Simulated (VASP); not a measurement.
# CaC2 (R-3m) in VASP: further runs

CaC2 is run at these levels: PBEsol; tasks: single point, relaxation of cell and atoms.

All numbers are computed with VASP 6.6.1; they aren't measurements. Logs are shortened: lines on timing, memory, paths and dates and some standing lists are left out, and cuts for length are marked.

### Step 1. The cell of the first run

The structure is trigonal, space group R-3m (No. 166). The conventional cell has a = 3.715 Å, b = 3.715 Å, c = 11.385 Å, α = 90.00°, β = 90.00°, γ = 120.00°. Within 3.4 Å of Ca (site symmetry -3m) lie 12 C at 2.49 to 3.31 Å. Within 1.7 Å of C (site symmetry 3m) lie 1 C at 1.25 Å.

### Step 2. Single point, PBEsol

Input file INCAR:

```
SYSTEM = CaC2
ALGO = Normal
EDIFF = 1E-7
ENCUT = 520
GGA = PS
ISIF = 2
ISMEAR = 0
LASPH = .True.
LCHARG = .False.
LREAL = .False.
LWAVE = .False.
NBANDS = 16
NELM = 100
PREC = Accurate
SIGMA = 0.01
```

Input file KPOINTS:

```
k-points
0
Gamma
  9 9 9
  0 0 0
```

Input file POSCAR:

```
CaC2
1.0
    1.8577074322      1.0725478860      3.7948949426
   -1.8577074322      1.0725478860      3.7948949426
    0.0000000000     -2.1450957721      3.7948949426
Ca C
1 2
Direct
    0.0000000000      0.0000000000      0.0000000000
    0.5547802954      0.5547802954      0.5547802954
    0.4452197046      0.4452197046      0.4452197046
```

Potentials or basis: VASP PAW PBE potentials, release 64 (Ca_sv, C).

Command:

```console
$ cat potpaw_PBE.64/Ca_sv/POTCAR potpaw_PBE.64/C/POTCAR > POTCAR
$ mpirun -np 1 vasp_std > vasp.out
```

OUTCAR:

```text
SYSTEM = CaC2
   EDIFF = 1E-7
   ENCUT = 520
   GGA = PS
   ISIF = 2
   ISMEAR = 0
   LASPH = .True.
   LREAL = .False.
   NELM = 100
   PREC = Accurate

 ion  position               nearest neighbor table
   1  0.000  0.000  0.000-   2 2.49   3 2.49   2 2.49   2 2.49   3 2.49   3 2.49
   2  0.555  0.555  0.555-   3 1.25   1 2.49   1 2.49   1 2.49
   3  0.445  0.445  0.445-   2 1.25   1 2.49   1 2.49   1 2.49

  LATTYP: Found a trigonal (rhomboedric) cell.
 ALAT       =     4.3592044569
 COS(alpha) =     0.6367796647

  Lattice vectors:

 A1 = (   1.8577074322,   1.0725478860,   3.7948949426)
 A2 = (  -1.8577074322,   1.0725478860,   3.7948949426)
 A3 = (   0.0000000000,  -2.1450957721,   3.7948949426)

Analysis of symmetry for initial positions (statically):
=====================================================================
 Subroutine PRICEL returns:
 Original cell was already a primitive cell.

 Routine SETGRP: Setting up the symmetry group for a
 trigonal (rhombohedral) supercell.

 Subroutine GETGRP returns: Found 12 space group operations
 (whereof 12 operations were pure point group operations)
 out of a pool of 12 trial point group operations.

The static configuration has the point symmetry D_3d.

Analysis of symmetry for dynamics (positions and initial velocities):
=====================================================================
 Subroutine PRICEL returns:
 Original cell was already a primitive cell.

 Routine SETGRP: Setting up the symmetry group for a
 trigonal (rhombohedral) supercell.

 Subroutine GETGRP returns: Found 12 space group operations
 (whereof 12 operations were pure point group operations)
 out of a pool of 12 trial point group operations.

The dynamic configuration has the point symmetry D_3d.

 Subroutine INISYM returns: Found 12 space group operations
 (whereof 12 operations are pure point group operations),
 and found     1 'primitive' translations

----------------------------------------------------------------------------------------

                                     Primitive cell

  volume of cell :      45.3675

  direct lattice vectors                    reciprocal lattice vectors
     1.857707432  1.072547886  3.794894943     0.269148947  0.155393217  0.087837302
    -1.857707432  1.072547886  3.794894943    -0.269148947  0.155393217  0.087837302
[... 81 lines left out ...]
   ISPIN  =      1    spin polarized calculation?
   LNONCOLLINEAR =      F non collinear calculations
   LSORBIT =      F    spin-orbit coupling
   LASPH  =      T    aspherical Exc in radial PAW
   ENCUT  =  520.0 eV  38.22 Ry    6.18 a.u.   8.11  8.11  8.11*2*pi/ulx,y,z
   NELM   =    100;   NELMIN=  2; NELMDL= -5     # of ELM steps
   EDIFF  = 0.1E-06   stopping-criterion for ELM
   LREAL  =      F    real-space projection
   EDIFFG = 0.1E-05   stopping-criterion for IOM
   NSW    =      0    number of steps for IOM
   IBRION =     -1    ionic relax: 0-MD 1-quasi-New 2-CG
   NFREE  =      0    steps in history (QN), initial steepest desc. (CG)
   ISIF   =      2    stress and relaxation
   ISYM   =      2    0-nonsym 1-usesym 2-fastsym
   POTIM  = 0.5000    time-step for ionic-motion
   TEBEG  =    0.0;   TEEND  =   0.0 temperature during run
   PSTRESS=    0.0 pullay stress
   NELECT =      18.0000    total number of electrons
   NUPDOWN=      -1.0000    fix difference up-down
   EMIN   =  10.00;   EMAX   =-10.00  energy-range for DOS
   EFERMI =   0.00;   METHOD = LEGACY
   ISMEAR =     0;   SIGMA  =   0.01  broadening in eV -4-tet -1-fermi 0-gaus
   EFERMI_NEDOS =   21; number of points for ismear=-14 and -15
   IALGO  =     38    algorithm
   IMIX   =      4    mixing-type and parameters
     AMIX     =   0.40;   BMIX     =  1.00
     AMIX_MAG =   1.60;   BMIX_MAG =  1.00
  volume/ion in A,a.u.               =      15.12       102.05
  Fermi-wavevector in a.u.,A,eV,Ry     =   1.202959  2.273262 19.689117  1.447109
  Thomas-Fermi vector in A             =   2.338725
   LORBIT       =      0    0 simple, 1 ext, 2 COOP (PROOUT), +10 PAW based schemes
   GGA     = PS    functional components
   LHFCALC =     F    Hartree Fock is set to
   AEXX    =    0.0000 exact exchange contribution
   IVDW    =     0    specifies the selected vdW correction
   LEPSILON=     F    determine dielectric tensor
   LRPA    =     F    only Hartree local field effects (RPA)
 non-spin polarized calculation
 Gauss-broadening in eV      SIGMA  =   0.01
  energy-cutoff  :      520.00
  volume of cell :       45.37
 maximum number of plane-waves:      1237
   NGX = 17   NGY = 17   NGZ = 17

 number of electron      18.0000001 magnetization

 Free energy of the ion-electron system (eV)
  ---------------------------------------------------
  ext. energy  EPLUGINS =         0.00000000
  ---------------------------------------------------
  free energy    TOTEN  =       -20.97138891 eV

  energy without entropy =      -20.97138891  energy(sigma->0) =      -20.97138891

 E-fermi :   1.8261     XC(G=0):  -9.7749

 val. band max:        1.7573525196   @ k =   0.4444   0.4444   0.4444
 cond. band min:       4.2180750112   @ k =   0.4444   0.4444   0.0000
 fundamental gap:      2.4607224915
 Fermi energy:         1.8261460457

 k-point     1 :       0.0000    0.0000    0.0000
  band No.  band energies     occupation
      1     -36.7334      2.00000
      2     -17.9394      2.00000
      3     -17.7529      2.00000
      4     -17.7529      2.00000
      5     -11.1769      2.00000
      6      -1.4011      2.00000
[... 433 lines left out ...]
      3     -17.9403      2.00000
      4     -17.8172      2.00000
      5     -10.7997      2.00000
      6      -2.1175      2.00000
[... 8 lines left out ...]
     15      11.1089      0.00000
     16      11.7216      0.00000

 [... further k-points ...]
[... 5 lines left out ...]
  --------------------------------------------------------------------------------------
  -------------------------------------------------------------------------------------
  Total        1.7745058      1.7745058      1.9458771     -0.0000000     -0.0000000      0.0000000
  in kB       62.6675893     62.6675893     68.7196539     -0.0000000     -0.0000000      0.0000000
  external PRESSURE =      64.6849442 kB  Pullay stress =       0.0000000 kB

 VOLUME and BASIS-vectors are now :
 -----------------------------------------------------------------------------
  energy-cutoff  :      520.00
  volume of cell :       45.37
      direct lattice vectors                 reciprocal lattice vectors
     1.857707432  1.072547886  3.794894943     0.269148947  0.155393217  0.087837302
    -1.857707432  1.072547886  3.794894943    -0.269148947  0.155393217  0.087837302
     0.000000000 -2.145095772  3.794894943     0.000000000 -0.310786435  0.087837302

 POSITION                                       TOTAL-FORCE (eV/Angst)
 -----------------------------------------------------------------------------------
      0.00000      0.00000      0.00000         0.000000      0.000000     -0.000000
      0.00000     -0.00000      6.31600         0.000000     -0.000000      0.130514
      0.00000     -0.00000      5.06869         0.000000      0.000000     -0.130514
 -----------------------------------------------------------------------------------
    total drift:                                0.000000      0.000000     -0.000000

  FREE ENERGIE OF THE ION-ELECTRON SYSTEM (eV)
  ---------------------------------------------------
  free  energy   TOTEN  =       -20.9713889087 eV

  energy  without entropy=      -20.9713889087  energy(sigma->0) =      -20.97138891
```

OSZICAR:

```text
N       E                     dE             d eps       ncg     rms          rms(c)
DAV:   1     0.116735325757E+03    0.11674E+03   -0.89616E+03  2720   0.107E+03
DAV:   2    -0.174476545017E+02   -0.13418E+03   -0.12892E+03  3400   0.271E+02
DAV:   3    -0.232554030392E+02   -0.58077E+01   -0.57809E+01  3640   0.549E+01
DAV:   4    -0.234851840906E+02   -0.22978E+00   -0.22969E+00  4272   0.921E+00
DAV:   5    -0.234874843003E+02   -0.23002E-02   -0.23002E-02  3576   0.932E-01    0.884E+00
DAV:   6    -0.211825575413E+02    0.23049E+01   -0.41468E+00  3072   0.115E+01    0.423E+00
DAV:   7    -0.209789119845E+02    0.20365E+00   -0.13060E+00  3728   0.619E+00    0.173E+00
DAV:   8    -0.209786906721E+02    0.22131E-03   -0.20182E-01  3544   0.307E+00    0.457E-01
DAV:   9    -0.209718828560E+02    0.68078E-02   -0.60772E-02  3360   0.155E+00    0.208E-01
DAV:  10    -0.209713086887E+02    0.57417E-03   -0.63353E-03  3344   0.487E-01    0.916E-02
DAV:  11    -0.209714616666E+02   -0.15298E-03   -0.28872E-04  3936   0.117E-01    0.517E-02
DAV:  12    -0.209713871269E+02    0.74540E-04   -0.33330E-04  3352   0.129E-01    0.672E-03
DAV:  13    -0.209713898326E+02   -0.27057E-05   -0.20360E-05  3200   0.356E-02    0.649E-03
DAV:  14    -0.209713893336E+02    0.49902E-06   -0.77270E-07  4240   0.621E-03    0.342E-03
DAV:  15    -0.209713889609E+02    0.37270E-06   -0.29566E-07  2984   0.368E-03    0.781E-04
DAV:  16    -0.209713889087E+02    0.52209E-07   -0.25563E-08  1568   0.114E-03
   1 F= -.20971389E+02 E0= -.20971389E+02  d E =-.433039E-25
```

stdout:

```text
POSCAR found type information on POSCAR CaC
 POSCAR found :  2 types and       3 ions
 scaLAPACK will be used
 -----------------------------------------------------------------------------
|                                                                             |
|                                                                             |
|     You enforced a specific xc type in the INCAR file but a different       |
|     I HOPE YOU KNOW WHAT YOU ARE DOING!                                     |
|                                                                             |
 -----------------------------------------------------------------------------

 LDA part: xc-table for (Slater+PW92), standard interpolation
 POSCAR, INCAR and KPOINTS ok, starting setup
 FFT: planning ... GRIDC
 FFT: planning ... GRID_SOFT
 FFT: planning ... GRID
 WAVECAR not read
 entering main loop
```

Run time: 23 s. Hardware: 1 thread of Intel Xeon 6975P-C (Granite Rapids), shared host; peak memory 0.21 GiB.

Results:

```yaml
Free_energy: -20.9714 eV
Pressure: 6.5 GPa
Largest_force: 0.131 eV/Å
Band_gap_on_the_k_mesh: 2.46 eV (least direct gap 3.74 eV)
```

Forces in eV/Å, atoms in the order of the input:
```
Ca   0.000  0.000  0.000
C    0.000  0.000  0.131
C    0.000  0.000 -0.131
```

Caveat: the cell stands under pressure; the PAW data sets were made with another functional, which shifts forces and pressure a little. A k mesh can miss the band edges.

### Step 3. Relaxation of cell and atoms, PBEsol, target pressure 6 GPa, at which the enthalpy is minimised

This run uses another cell than the first one, of 16.44 Å³/atom.

Input file INCAR:

```
SYSTEM = CaC2
  PREC = Accurate
  ENCUT = 600
  EDIFF = 1E-7
  ISMEAR = 0
  SIGMA = 0.01
  LREAL = .False.
  LASPH = .True.
  NELM = 100
  ALGO = Normal
  ISIF = 3
  LWAVE = .False.
  LCHARG = .False.
  GGA = PS
  IBRION = 2
  NSW = 80
  EDIFFG = -0.001
  PSTRESS = 60.0
```

Input file KPOINTS:

```
regular mesh
0
Gamma
  9 9 9
  0 0 0
```

Input file POSCAR:

```
CaC2
1.0
    1.9120563318      1.1039262379      3.8949385048
   -1.9120563318      1.1039262379      3.8949385048
    0.0000000000     -2.2078524758      3.8949385048
Ca C
1 2
Direct
    0.0000000000      0.0000000000      0.0000000000
    0.5536105359      0.5536105359      0.5536105359
    0.4463894641      0.4463894641      0.4463894641
```

Potentials or basis: VASP PAW PBE potentials, release 64 (Ca_sv, C).

Command:

```console
$ cat potpaw_PBE.64/Ca_sv/POTCAR potpaw_PBE.64/C/POTCAR > POTCAR
$ mpirun -np 1 vasp_std > vasp.out
```

OUTCAR:

```text
SYSTEM = CaC2
   PREC = Accurate
   ENCUT = 600
   EDIFF = 1E-7
   ISMEAR = 0
   LREAL = .False.
   LASPH = .True.
   NELM = 100
   ISIF = 3
   GGA = PS
   IBRION = 2
   NSW = 80
   EDIFFG = -0.001
   PSTRESS = 60.0

 ion  position               nearest neighbor table
   1  0.000  0.000  0.000-   2 2.57   2 2.57   3 2.57   3 2.57   2 2.57   3 2.57
   2  0.554  0.554  0.554-   3 1.25   1 2.57   1 2.57   1 2.57
   3  0.446  0.446  0.446-   2 1.25   1 2.57   1 2.57   1 2.57

  LATTYP: Found a trigonal (rhomboedric) cell.
 ALAT       =     4.4771819832
 COS(alpha) =     0.6352276871

  Lattice vectors:

 A1 = (   1.9120563318,   1.1039262379,   3.8949385048)
 A2 = (  -1.9120563318,   1.1039262379,   3.8949385048)
 A3 = (   0.0000000000,  -2.2078524758,   3.8949385048)

Analysis of symmetry for initial positions (statically):
=====================================================================
 Subroutine PRICEL returns:
 Original cell was already a primitive cell.

 Routine SETGRP: Setting up the symmetry group for a
 trigonal (rhombohedral) supercell.

 Subroutine GETGRP returns: Found 12 space group operations
 (whereof 12 operations were pure point group operations)
 out of a pool of 12 trial point group operations.

The static configuration has the point symmetry D_3d.

Analysis of symmetry for dynamics (positions and initial velocities):
[... 281 lines left out ...]
 number of electron      18.0000000 magnetization

------------------------ aborting loop because EDIFF is reached ----------------------------------------
[... 73 lines left out ...]
--------------------------------------- Ionic step       21  -------------------------------------------

 number of electron      18.0000000 magnetization

 Free energy of the ion-electron system (eV)
  ---------------------------------------------------
  ext. energy  EPLUGINS =         0.00000000
  ---------------------------------------------------
  free energy    TOTEN  =       -20.98173675 eV

  energy without entropy =      -20.98173675  energy(sigma->0) =      -20.98173675

 E-fermi :   1.8834     XC(G=0):  -9.7641

 val. band max:        1.7428278159   @ k =   0.4444   0.4444   0.4444
 cond. band min:       4.2040592706   @ k =   0.4444   0.4444   0.0000
 fundamental gap:      2.4612314546
 Fermi energy:         1.8834487932

 k-point     1 :       0.0000    0.0000    0.0000
  band No.  band energies     occupation
      1     -36.7569      2.00000
      2     -17.9621      2.00000
      3     -17.7769      2.00000
      4     -17.7769      2.00000
      5     -11.1798      2.00000
      6      -1.4105      2.00000
      7      -1.0873      2.00000
      8       0.8194      2.00000
      9       0.8194      2.00000
     10       4.5533      0.00000
     11       4.5533      0.00000
     12       6.0631      0.00000
     13       7.4708      0.00000
[... 354 lines left out ...]
  band No.  band energies     occupation
      1     -36.7317      2.00000
      2     -18.0333      2.00000
      3     -17.9630      2.00000
      4     -17.8405      2.00000
      5     -10.8037      2.00000
      6      -2.1383      2.00000
      7      -0.6261      2.00000
      8       0.1229      2.00000
      9       0.2664      2.00000
     10       4.2041      0.00000
     11       5.6134      0.00000
     12       6.7463      0.00000
     13       9.1388      0.00000

 [... further k-points ...]
[... 5 lines left out ...]
  --------------------------------------------------------------------------------------
  -------------------------------------------------------------------------------------
  Total        1.7016482      1.7016482      1.7023648     -0.0000000      0.0000000      0.0000000
  in kB       59.9412497     59.9412497     59.9664915     -0.0000000      0.0000000      0.0000000
  external PRESSURE =      -0.0503364 kB  Pullay stress =      60.0000000 kB
[... 22 lines left out ...]
  energy  without entropy=      -20.9817367541  energy(sigma->0) =      -20.98173675

  enthalpy is  TOTEN    =       -19.2784206695 eV   P V=        1.7033160846

 reached required accuracy - stopping structural energy minimisation
```

CONTCAR:

```text
CaC2
   1.00000000000000
     1.8596583689418751    1.0736742599486584    3.7966242618324353
    -1.8596583689418751    1.0736742599486584    3.7966242618324353
    -0.0000000000000000   -2.1473485198973168    3.7966242618324353
  Ca              C
     1     2
Direct
     0.0000000000000000    0.0000000000000000    0.0000000000000000
     0.5548289188035102    0.5548289188035102    0.5548289188035102
     0.4451710811964900    0.4451710811964900    0.4451710811964900

  0.00000000E+00  0.00000000E+00  0.00000000E+00
  0.00000000E+00  0.00000000E+00  0.00000000E+00
  0.00000000E+00  0.00000000E+00  0.00000000E+00
```

Wall time 4.7 min (1 thread of Intel Xeon 6975P-C (Granite Rapids), shared host); peak memory 0.26 GiB.

What came out:

```yaml
Free_energy: -20.9817 eV
Relaxed_volume: 15.16 Å³/atom
Relaxed_cell: a = 4.362 Å, b = 4.362 Å, c = 4.362 Å, α = 50.47°, β = 50.47°, γ = 50.47°
Space_group_after_relaxing_to_0.1_Å: R-3m (No. 166)
Energy_change_on_relaxing_the_run_minimises_the_enthalpy: +23.0 meV/atom
Ionic_steps: 21
Pressure_after_relaxing: 6.0 GPa
Band_gap_on_the_k_mesh: 2.46 eV (least direct gap 3.73 eV)
```

The path:
```csv
step,energy change (eV),largest force (eV/Å),pressure (GPa),volume (Å³)
1,0.0000,0.1242,0.31,49.33
2,0.0902,1.5149,8.23,45.27
3,0.0632,1.2787,6.75,45.92
4,0.1509,2.2811,5.22,44.43
5,0.0712,0.0368,6.14,45.43
6,0.0715,0.0126,6.13,45.42
7,0.0703,0.0008,6.06,45.45
8,0.0687,0.0159,5.95,45.50
9,0.0679,0.0278,5.97,45.52
10,0.0682,0.0115,5.96,45.51
11,0.0682,0.0096,5.96,45.51
12,0.0683,0.0036,5.96,45.50
13,0.0685,0.0083,5.96,45.50
14,0.0686,0.0118,5.96,45.50
15,0.0691,0.0350,6.04,45.48
16,0.0687,0.0021,5.98,45.49
17,0.0689,0.0006,5.99,45.49
18,0.0692,0.0015,6.00,45.48
19,0.0691,0.0014,6.00,45.48
20,0.0690,0.0001,5.99,45.49
21,0.0691,0.0009,5.99,45.48
```

Final structure:
```
CELL_PARAMETERS angstrom
1.85966 1.07367 3.79662
-1.85966 1.07367 3.79662
0.00000 -2.14735 3.79662
ATOMIC_POSITIONS crystal
Ca 0.00000 0.00000 0.00000
C 0.55483 0.55483 0.55483
C 0.44517 0.44517 0.44517
```

Caveat: the cell is relaxed towards a set pressure, so the run minimises the enthalpy, not the energy; the PAW data sets were made with another functional, which shifts forces and pressure a little. A k mesh can miss the band edges.

### Step 4. Single point, PBEsol

This run uses another cell than the first one, of 15.72 Å³/atom.

Input file INCAR:

```
SYSTEM = CaC2
PREC = Accurate
ENCUT = 520
EDIFF = 1E-6
ISMEAR = 0
SIGMA = 0.01
LREAL = .FALSE.
LASPH = .TRUE.
NELM = 100
ALGO = Normal
ISIF = 2
LWAVE = .FALSE.
LCHARG = .TRUE.
GGA = PS
LELF = .TRUE.
LVHAR = .TRUE.
NBANDS = 16
```

Input file KPOINTS:

```
regular mesh
0
G
  9 9 9
  0 0 0
```

Input file POSCAR:

```
CaC2
1.0
    1.8822571347      1.0867216634      3.8414758429
   -1.8822571347      1.0867216634      3.8414758429
    0.0000000000     -2.1734433268      3.8414758429
Ca C
1 2
Direct
    0.0000000000      0.0000000000      0.0000000000
    0.5542307251      0.5542307251      0.5542307251
    0.4457692749      0.4457692749      0.4457692749
```

Command:

```console
$ cat potpaw_PBE.64/Ca_sv/POTCAR potpaw_PBE.64/C/POTCAR > POTCAR
$ mpirun -np 1 vasp_std > vasp.out
```

Wall time 33 s (1 thread of Intel Xeon 6975P-C (Granite Rapids), shared host); peak memory 0.23 GiB.

Results (log left out):

```
Free energy            : -21.0248 eV
Pressure               : 3.4 GPa
Largest force          : 0.128 eV/Å
Band gap on the k mesh : 2.54 eV (least direct gap 3.79 eV)
```

Forces on the atoms (eV/Å):
```
Ca   0.000  0.000  0.000
C    0.000  0.000  0.128
C    0.000  0.000 -0.128
```

Stress tensor (GPa, compression positive):
```
3.24 0.00 0.00
0.00 3.24 0.00
0.00 0.00 3.81
```

Levels at points of the mesh, in eV from the valence-band top:
```
           k point  band 5  band 6  band 7  band 8  band 9  band 10  band 11  band 12  band 13  band 14
(0.00, 0.00, 0.00)  -12.79   -3.03   -2.82   -0.87   -0.87     2.92     2.92     4.31     5.70     5.70
```

Caveat: the cell stands under pressure; the PAW data sets were made with another functional, which shifts forces and pressure a little. A k mesh can miss the band edges.

(Continued in part 2 of 2.)
